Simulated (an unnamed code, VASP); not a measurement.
# CaF2 (Fluorite): VASP beside the unnamed code, part 2 of 2

Aim: how closely do two programs agree when they are given the same cell, functional and k mesh? The cell is taken from a series of runs on this material, whose earlier steps may have relaxed, scaled, displaced or heated it; both programs get it as it stands.

VASP 6.6.1 and the unnamed code.

So far. Step 2 (VASP: single point, LDA): The run ends at a pressure of -1.60 GPa. Step 3 (unnamed code: single point, LDA): The run ends at a pressure of -2.07 GPa.

## Step 6: VASP: single point, r2SCAN

Level of this step: r2SCAN; plane waves and PAW (Ca_sv_GW, F_GW) (VASP).

With cell and atoms fixed, the geometry can't cause a difference; cores, projectors, grids and the points listed under the comparison can. The cell compared in this pair holds 41.13 Å³, against 38.59 Å³ for the pair before.

Contents of INCAR:

```
SYSTEM = CaF2
PREC = Accurate
ENCUT = 790
EDIFF = 1E-06
NELM = 100
ISMEAR = 0
SIGMA = 0.03
LREAL = .FALSE.
ALGO = Normal
METAGGA = R2SCAN
LASPH = .TRUE.
NBANDS = 18
LORBIT = 11
LWAVE = .FALSE.
LCHARG = .FALSE.
KPAR = 2
ISIF = 2
```

Contents of POSCAR:

```
CaF2
1.0
    0.0000000000      2.7397045900      2.7397045900
    2.7397045900      0.0000000000      2.7397045900
    2.7397045900      2.7397045900      0.0000000000
Ca F
1 2
Direct
    0.0000000000      0.0000000000      0.0000000000
    0.7500000000      0.7500000000      0.7500000000
    0.2500000000      0.2500000000      0.2500000000
```

Contents of KPOINTS:

```
Automatic mesh
0
Gamma
8 8 8
0 0 0
```

PAW data sets: Ca_sv_GW and F_GW (PBE family, release 64).

Command:

```bash
> mpirun -np 2 vasp_std
```

Numbers of over 12 decimals in the logs are rounded to 6 here.

What it wrote:

```text
[banner, memory and clock lines left out]
running    2 mpi-ranks, on    1 nodes
[...]
[... a notice as in an earlier step ...]

 LDA part: xc-table for (None), standard interpolation
 POSCAR, INCAR and KPOINTS ok, starting setup
[...]
entering main loop
       N       E                     dE             d eps       ncg     rms          rms(c)
DAV:   1     0.380622313543E+03    0.38062E+03   -0.15893E+04  1044   0.190E+03
DAV:   2    -0.627584904649E+01   -0.38690E+03   -0.37119E+03  1452   0.568E+02
DAV:   3    -0.431971664964E+02   -0.36921E+02   -0.35647E+02  1504   0.201E+02
DAV:   4    -0.441991398812E+02   -0.10020E+01   -0.99886E+00  1664   0.331E+01
[...]
DAV:  15    -0.309387152033E+02    0.13092E-03   -0.70976E-04  1744   0.239E-01    0.141E-02
DAV:  16    -0.309387141833E+02    0.10200E-05   -0.14365E-05  1136   0.382E-02    0.638E-03
DAV:  17    -0.309387143691E+02   -0.18585E-06   -0.31851E-07   714   0.871E-03
   1 F= -.30938714E+02 E0= -.30938714E+02  d E =-.172387E-21
```

OUTCAR, selected parts (step 6):

```text
  Total       -0.6217604     -0.6217604     -0.6217604      0.0000000     -0.0000000      0.0000000
  in kB      -24.2210186    -24.2210186    -24.2210186      0.0000000     -0.0000000      0.0000000
  external PRESSURE =     -24.2210186 kB  Pullay stress =       0.0000000 kB

 POSITION                                       TOTAL-FORCE (eV/Angst)
 -----------------------------------------------------------------------------------
      0.00000      0.00000      0.00000        -0.000000      0.000000     -0.000000
      4.10956      4.10956      4.10956        -0.000000     -0.000000     -0.000000
      1.36985      1.36985      1.36985         0.000000      0.000000      0.000000
 -----------------------------------------------------------------------------------
    total drift:                                0.000000      0.000000      0.000000

  FREE ENERGIE OF THE ION-ELECTRON SYSTEM (eV)
  ---------------------------------------------------
  free  energy   TOTEN  =       -30.9387143691 eV

  energy  without entropy=      -30.9387143691  energy(sigma->0) =      -30.93871437

[... 1 part as in an earlier step ...]

[... 2 further parts left out ...]
[key lines of the parts left out:]
E-fermi :   0.5370
```

The run ends at a pressure of -2.42 GPa.

## Step 7: unnamed code: single point, r2SCAN

The same cell, functional, mesh and smearing now go to the unnamed code, which takes its cutoff from its data sets.

The cell is taken from a series of runs on this material, whose earlier steps may have relaxed, scaled, displaced or heated it; both programs get it as it stands.

Contents of input.yaml:

```yaml
crystal:
  lattice:
    - [0.0, 2.73970459, 2.73970459]
    - [2.73970459, 0.0, 2.73970459]
    - [2.73970459, 2.73970459, 0.0]
  atoms:
    - { symbol: Ca, position: [0.0, 0.0, 0.0] }
    - { symbol: F, position: [0.75, 0.75, 0.75] }
    - { symbol: F, position: [0.25, 0.25, 0.25] }
hamiltonian:
  xc: r2scan
  pseudopotentials: { kind: paw }
kpoints:
  mp_grid: { grid: [8, 8, 8] }
scf:
  occupations: { method: gaussian, width: 0.03 }
  n_extra_bands: 4
output:
  forces: true
  stress: true
  eigenvalues: true
  write_density: true
  write_potential: true
  elf: true
  volumetric_format: npy
```

Command:

```bash
> dft run input.yaml --threads 2 --pin off --max-ram 4608MiB --backend cpu --events-out ev --progress --plain --runs-dir out
```

What it wrote:

```text
[...]
Crystal: 3 atoms, lattice volume = 41.128 Å³
Basis set: ecut = 500 eV, 1037 PW (Γ), exchange–correlation on 120×120×120 points (64 copies of the dense FFT grid, shifted against one another)
Bands: 16, of which v1, the nominal top of the filled ones, is band 12 counted from 1 (11 counted from 0)
Symmetry: 48 space group operations
[...]
k-points: 29 of 512
[...]
--- Band table (eV; the first three rows and the last of 29) ---
  k-point 0: bands = [... 8 lower, 0.5903, 2.3984, 2.3984, 2.3984, 10.5554, 12.6089, 12.6089, 14.7423]
  k-point 1: bands = [... 8 lower, 0.7124, 2.2266, 2.3292, 2.3292, 10.9483, 12.6361, 12.6361, 14.5933]
  k-point 2: bands = [... 8 lower, 1.0011, 1.8622, 2.1514, 2.1514, 11.8475, 12.7019, 12.7019, 14.3435]
  k-point 28: bands = [... 8 lower, 1.6254, 1.6254, 2.3939, 2.5636, 11.7072, 13.1626, 13.4554, 13.4554]
[key lines of the parts left out:]
SCF converged after 6 iterations
Free energy (F): -3448.114288 eV
Fermi energy:    6.605490 eV
P = ⅓ Tr σ = -1.8828 GPa (-18.828 kbar)
```

Run time: 1.9 s. Hardware: 2 threads of Arm Neoverse V2, shared host; peak memory 0.41 GiB.

The run ends at a pressure of -1.88 GPa.

## Step 8: Differences

What differs besides the data sets and the points named for the pairs above, as far as they apply: VASP keeps PBE cores, the unnamed code makes them for the functional; the cutoff is 500 eV in the unnamed code and 790 eV in VASP. Total energies have different zeros and are not compared.

Compared:

| quantity | unnamed code | VASP | difference |
| --- | --- | --- | --- |
| pressure (GPa) | -1.88 | -2.42 | +0.54 |
| pressure without the unnamed code's Pulay correction (GPa) | -1.99 | -2.42 | +0.43 |
| gap on the k mesh (eV) | 7.900 | 7.897 | +0.003 |

A gap on the mesh is an upper bound, since the band edges may lie between its points. The unnamed code's pressure holds a Pulay correction of 0.11 GPa; VASP's holds none.

## Step 9: Other set-ups

Further runs change the set-up of one program: the unnamed code's method, potentials or start, or VASP's data sets, cutoff or form of LDA. The table gives the unnamed code less VASP for each quantity, since a change that brings one quantity closer may part another.

| run | pressure (GPa) | gap on the k mesh (eV) | pressure without the unnamed code's Pulay correction (GPa) |
| --- | --- | --- | --- |
| as above | 0.54 | 0.0027 | 0.43 |
| VASP with the data sets Ca_sv and F_h and a cutoff of 1240 eV | -0.21 | 8.2e-4 | -0.32 |

## Step 10: Results

| Property | Result |
| --- | --- |
| difference in gap on the k mesh (single point, LDA) | 0.017 eV |
| difference in gap on the k mesh (single point, r2SCAN) | 0.0027 eV |
| difference in pressure (single point, r2SCAN) | 0.54 GPa |

What this shows: The difference in pressure is 0.54 GPa (single point, r2SCAN), within the 1 GPa picked in this series as the mark of a large difference. VASP's data sets differ among the pairs, so a change from pair to pair isn't the functional's or the coupling's alone. Single point, LDA, VASP with the data sets Ca_sv_GW and F_GW, a cutoff of 780 eV and GGA = CA, the Perdew-Zunger form of LDA: the difference in pressure goes from -0.47 to 0.57 GPa; the difference in gap on the k mesh goes from 0.017 to 0.012 eV; the difference in pressure without the unnamed code's Pulay correction goes from -1.3 to -0.29 GPa. Single point, LDA, VASP with the data sets Ca_sv and F_h, a cutoff of 1240 eV and GGA = CA, the Perdew-Zunger form of LDA: the difference in pressure goes from -0.47 to -0.31 GPa. Single point, r2SCAN, VASP with the data sets Ca_sv and F_h and a cutoff of 1240 eV: the difference in pressure goes from 0.54 to -0.21 GPa; the difference in gap on the k mesh goes from 0.0027 to 8.2e-4 eV; the difference in pressure without the unnamed code's Pulay correction goes from 0.43 to -0.32 GPa. Such differences can come from data sets, numerical settings and the points named under the comparisons, not from the functional's error against experiment.

[Lines on the potential files, build, host, timing and source positions are cut from VASP's logs without a mark.]

[Logs are printed without paths, hosts, clocks, repeated set-up lines and the standing remarks that a program may print on its own settings, such as how far it seeks lower states.]

[Hosts, paths, dates, database ids (printed as entryN), source tags and the programs' standing remarks are cut or masked in the printed files.]
